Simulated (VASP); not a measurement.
# Be2Ag (Fd-3m) in VASP: further runs, part 2 of 2

VASP 6.6.1. The steps go on from the part before.

### 4 Single point, r2SCAN

This run uses another cell than the first one, of 11.05 Å³/atom.

Contents of POSCAR:

```
Be2Ag
1.0
    0.0000000000      3.2121359200      3.2121359200
    3.2121359200      0.0000000000      3.2121359200
    3.2121359200      3.2121359200      0.0000000000
Be Ag
4 2
Direct
    0.6250000000      0.6250000000      0.6250000000
    0.1250000000      0.6250000000      0.6250000000
    0.6250000000      0.6250000000      0.1250000000
    0.6250000000      0.1250000000      0.6250000000
    0.0000000000      0.0000000000      0.0000000000
    0.2500000000      0.2500000000      0.2500000000
```

Contents of INCAR.step1:

```
SYSTEM = Be2Ag
PREC = Accurate ; ENCUT = 520
ISMEAR = -1 ; SIGMA = 0.1
LREAL = .False. ; LASPH = .True.
NELM = 100 ; NBANDS = 24
GGA = PE ; ALGO = Normal
EDIFF = 1E-4 ; LWAVE = .True.
LCHARG = .False.
```

Contents of INCAR.step2:

```
SYSTEM = Be2Ag
PREC = Accurate ; ENCUT = 520
EDIFF = 1E-6 ; ISMEAR = -1
SIGMA = 0.1 ; LREAL = .False.
LASPH = .True. ; NELM = 100
ALGO = Normal ; ISIF = 2
LWAVE = .False. ; LCHARG = .True.
METAGGA = R2SCAN ; LMIXTAU = .True.
LELF = .True. ; LVHAR = .True.
NBANDS = 24 ; ISTART = 1
```

Contents of KPOINTS:

```
regular mesh
0
Gamma
  9 9 9
  0 0 0
```

Potentials or basis: VASP PAW PBE potentials, release 64 (Be, Ag).

Run with:

```sh
$ cat potpaw_PBE.64/Be/POTCAR potpaw_PBE.64/Ag/POTCAR > POTCAR
$ cp INCAR.step1 INCAR
$ mpirun -np 1 vasp_std > vasp.out
$ cp INCAR.step2 INCAR
$ mpirun -np 1 vasp_std > vasp.out
```

OUTCAR:

```text
SYSTEM = Be2Ag
   PREC = Accurate
   ENCUT = 520
   EDIFF = 1E-6
   ISMEAR = -1
   LREAL = .False.
   LASPH = .True.
   NELM = 100
   ISIF = 2
   METAGGA = R2SCAN
   ISTART = 1

 ion  position               nearest neighbor table
   1  0.625  0.625  0.625-   2 2.27   3 2.27   4 2.27   3 2.27   4 2.27   2 2.27   6 2.66   5 2.66
                             6 2.66   5 2.66   6 2.66   5 2.66
   2  0.125  0.625  0.625-   1 2.27   3 2.27   4 2.27   1 2.27   3 2.27   4 2.27   5 2.66   6 2.66
                             5 2.66   5 2.66   6 2.66   6 2.66
   3  0.625  0.625  0.125-   1 2.27   1 2.27   2 2.27   4 2.27   4 2.27   2 2.27   6 2.66   5 2.66
                             6 2.66   5 2.66   6 2.66   5 2.66
   4  0.625  0.125  0.625-   1 2.27   3 2.27   1 2.27   2 2.27   3 2.27   2 2.27   5 2.66   6 2.66
                             5 2.66   6 2.66   6 2.66   5 2.66
   5  0.000  0.000  0.000-   1 2.66   3 2.66   4 2.66   1 2.66   2 2.66   3 2.66   1 2.66   2 2.66
                             4 2.66   2 2.66   3 2.66   4 2.66   6 2.78   6 2.78   6 2.78   6 2.78
   6  0.250  0.250  0.250-   2 2.66   3 2.66   4 2.66   1 2.66   2 2.66   4 2.66   1 2.66   2 2.66
                             3 2.66   1 2.66   3 2.66   4 2.66   5 2.78   5 2.78   5 2.78   5 2.78

  LATTYP: Found a face centered cubic cell.
 ALAT       =     6.4242718400

  Lattice vectors:

 A1 = (   0.0000000000,   3.2121359200,   3.2121359200)
 A2 = (   3.2121359200,   0.0000000000,   3.2121359200)
 A3 = (   3.2121359200,   3.2121359200,   0.0000000000)

Analysis of symmetry for initial positions (statically):
=====================================================================
 Subroutine PRICEL returns:
 Original cell was already a primitive cell.

 Routine SETGRP: Setting up the symmetry group for a
 face centered cubic supercell.

 Subroutine GETGRP returns: Found 48 space group operations
 (whereof 24 operations were pure point group operations)
 out of a pool of 48 trial point group operations.

The static configuration has the point symmetry T_d .
 The point group associated with its full space group is O_h .

Analysis of symmetry for dynamics (positions and initial velocities):
=====================================================================
 Subroutine PRICEL returns:
 Original cell was already a primitive cell.

 Routine SETGRP: Setting up the symmetry group for a
 face centered cubic supercell.

 Subroutine GETGRP returns: Found 48 space group operations
 (whereof 24 operations were pure point group operations)
 out of a pool of 48 trial point group operations.

The dynamic configuration has the point symmetry T_d .
 The point group associated with its full space group is O_h .

 Subroutine INISYM returns: Found 48 space group operations
 (whereof 24 operations are pure point group operations),
 and found     1 'primitive' translations

----------------------------------------------------------------------------------------

                                     Primitive cell

  volume of cell :      66.2845

  direct lattice vectors                    reciprocal lattice vectors
     0.000000000  3.212135920  3.212135920    -0.155659665  0.155659665  0.155659665
[... 52 lines left out ...]
  0.111111  0.000000  0.000000      8.000000
  0.222222  0.000000  0.000000      8.000000
  0.333333  0.000000  0.000000      8.000000
  0.444444  0.000000  0.000000      8.000000
  0.111111  0.111111  0.000000      6.000000
[... 16 lines left out ...]
 -0.333333  0.333333  0.000000     12.000000
  0.444444  0.444444  0.000000      6.000000
 [... further k-points ...]
   k-points           NKPTS =     35   k-points in BZ     NKDIM =     35   number of bands    NBANDS=     24
   number of dos      NEDOS =    301   number of ions     NIONS =      6
   total plane-waves  NPLWV =  46656
   dimension x,y,z NGX =    36 NGY =   36 NGZ =   36
   dimension x,y,z NGXF=    72 NGYF=   72 NGZF=   72
   ions per type =               4   2
   NGX,Y,Z   is equivalent  to a cutoff of  13.17, 13.17, 13.17 a.u.
   NGXF,Y,Z  is equivalent  to a cutoff of  26.35, 26.35, 26.35 a.u.
 SYSTEM =  Be2Ag
   PREC   = accura    normal or accurate (medium, high low for compatibility)
   ISTART =      1    job   : 0-new  1-cont  2-samecut
   ICHARG =      0    charge: 1-file 2-atom 10-const
   ISPIN  =      1    spin polarized calculation?
   LNONCOLLINEAR =      F non collinear calculations
   LSORBIT =      F    spin-orbit coupling
   LASPH  =      T    aspherical Exc in radial PAW
   ENCUT  =  520.0 eV  38.22 Ry    6.18 a.u.   8.45  8.45  8.45*2*pi/ulx,y,z
   NELM   =    100;   NELMIN=  2; NELMDL=  0     # of ELM steps
   EDIFF  = 0.1E-05   stopping-criterion for ELM
   LREAL  =      F    real-space projection
   EDIFFG = 0.1E-04   stopping-criterion for IOM
   NSW    =      0    number of steps for IOM
   IBRION =     -1    ionic relax: 0-MD 1-quasi-New 2-CG
   NFREE  =      0    steps in history (QN), initial steepest desc. (CG)
   ISIF   =      2    stress and relaxation
   ISYM   =      2    0-nonsym 1-usesym 2-fastsym
   POTIM  = 0.5000    time-step for ionic-motion
   TEBEG  =    0.0;   TEEND  =   0.0 temperature during run
   PSTRESS=    0.0 pullay stress
   NELECT =      30.0000    total number of electrons
   NUPDOWN=      -1.0000    fix difference up-down
   EMIN   =  10.00;   EMAX   =-10.00  energy-range for DOS
   EFERMI =   0.00;   METHOD = LEGACY
   ISMEAR =    -1;   SIGMA  =   0.10  broadening in eV -4-tet -1-fermi 0-gaus
   EFERMI_NEDOS =   21; number of points for ismear=-14 and -15
   IALGO  =     38    algorithm
   IMIX   =      4    mixing-type and parameters
     AMIX     =   0.40;   BMIX     =  1.00
     AMIX_MAG =   1.60;   BMIX_MAG =  1.00
  volume/ion in A,a.u.               =      11.05        74.55
  Fermi-wavevector in a.u.,A,eV,Ry     =   1.256931  2.375255 21.495502  1.579875
  Thomas-Fermi vector in A             =   2.390615
   LORBIT       =      0    0 simple, 1 ext, 2 COOP (PROOUT), +10 PAW based schemes
   METAGGA = R2SCAN    functional components
   LHFCALC =     F    Hartree Fock is set to
   AEXX    =    0.0000 exact exchange contribution
   IVDW    =     0    specifies the selected vdW correction
   LEPSILON=     F    determine dielectric tensor
   LRPA    =     F    only Hartree local field effects (RPA)
 non-spin polarized calculation
  energy-cutoff  :      520.00
  volume of cell :       66.28
 maximum number of plane-waves:      1820
 NGX is ok and might be reduce to    36
   NGX = 17   NGY = 17   NGZ = 17

 number of electron      29.9999995 magnetization

 Free energy of the ion-electron system (eV)
  ---------------------------------------------------
  ext. energy  EPLUGINS =         0.00000000
  ---------------------------------------------------
  free energy    TOTEN  =       -59.93757364 eV

  energy without entropy =      -59.91135095  energy(sigma->0) =      -59.92446229

 E-fermi :   7.9061     XC(G=0): -12.3540

 val. band max:        7.8776733101   @ k =   0.4444   0.3333   0.1111
 cond. band min:       7.9812345136   @ k =   0.1111   0.1111   0.0000
 fundamental gap:      0.1035612035
 Fermi energy:         7.9061372199

 k-point     1 :       0.0000    0.0000    0.0000
  band No.  band energies     occupation
      1      -2.5872      2.00000
      2       0.9934      2.00000
      3       0.9934      2.00000
      4       1.5131      2.00000
      5       1.5131      2.00000
      6       1.5131      2.00000
[... 637 lines left out ...]
     23      18.0370      0.00000
     24      18.9916      0.00000

 [... further k-points ...]

------------------------ aborting loop because EDIFF is reached ----------------------------------------

  FORCE on cell =-STRESS in cart. coord.  units (eV):
  Direction    XX          YY          ZZ          XY          YZ          ZX
  --------------------------------------------------------------------------------------
  -------------------------------------------------------------------------------------
  Total       -1.0030641     -1.0030641     -1.0030641      0.0000000     -0.0000000      0.0000000
  in kB      -24.2452975    -24.2452975    -24.2452975      0.0000000     -0.0000000      0.0000000
  external PRESSURE =     -24.2452975 kB  Pullay stress =       0.0000000 kB

 VOLUME and BASIS-vectors are now :
 -----------------------------------------------------------------------------
  energy-cutoff  :      520.00
  volume of cell :       66.28
      direct lattice vectors                 reciprocal lattice vectors
     0.000000000  3.212135920  3.212135920    -0.155659665  0.155659665  0.155659665
     3.212135920  0.000000000  3.212135920     0.155659665 -0.155659665  0.155659665
     3.212135920  3.212135920  0.000000000     0.155659665  0.155659665 -0.155659665

 POSITION                                       TOTAL-FORCE (eV/Angst)
 -----------------------------------------------------------------------------------
      4.01517      4.01517      4.01517         0.000000     -0.000000     -0.000000
      4.01517      2.40910      2.40910         0.000000     -0.000000     -0.000000
      2.40910      2.40910      4.01517         0.000000     -0.000000     -0.000000
      2.40910      4.01517      2.40910         0.000000     -0.000000     -0.000000
      0.00000      0.00000      0.00000        -0.000000      0.000000     -0.000000
      1.60607      1.60607      1.60607         0.000000      0.000000      0.000000
 -----------------------------------------------------------------------------------
    total drift:                                0.000000     -0.000000      0.000000

  FREE ENERGIE OF THE ION-ELECTRON SYSTEM (eV)
  ---------------------------------------------------
  free  energy   TOTEN  =       -59.9375736398 eV

  energy  without entropy=      -59.9113509463  energy(sigma->0) =      -59.92446229
```

It took 3.6 min on 1 thread of Intel Xeon 6975P-C (Granite Rapids), shared host; peak memory 0.23 GiB.

Results:

```
Free energy            : -59.9376 eV
Pressure               : -2.4 GPa
Band gap on the k mesh : zero (bands 15 and 16 overlap by 2.16 eV)
```

Caveat: the PAW data sets were made with another functional, which shifts forces and pressure a little.

The gap in the log of VASP goes by the Fermi energy; the results here count the filled bands.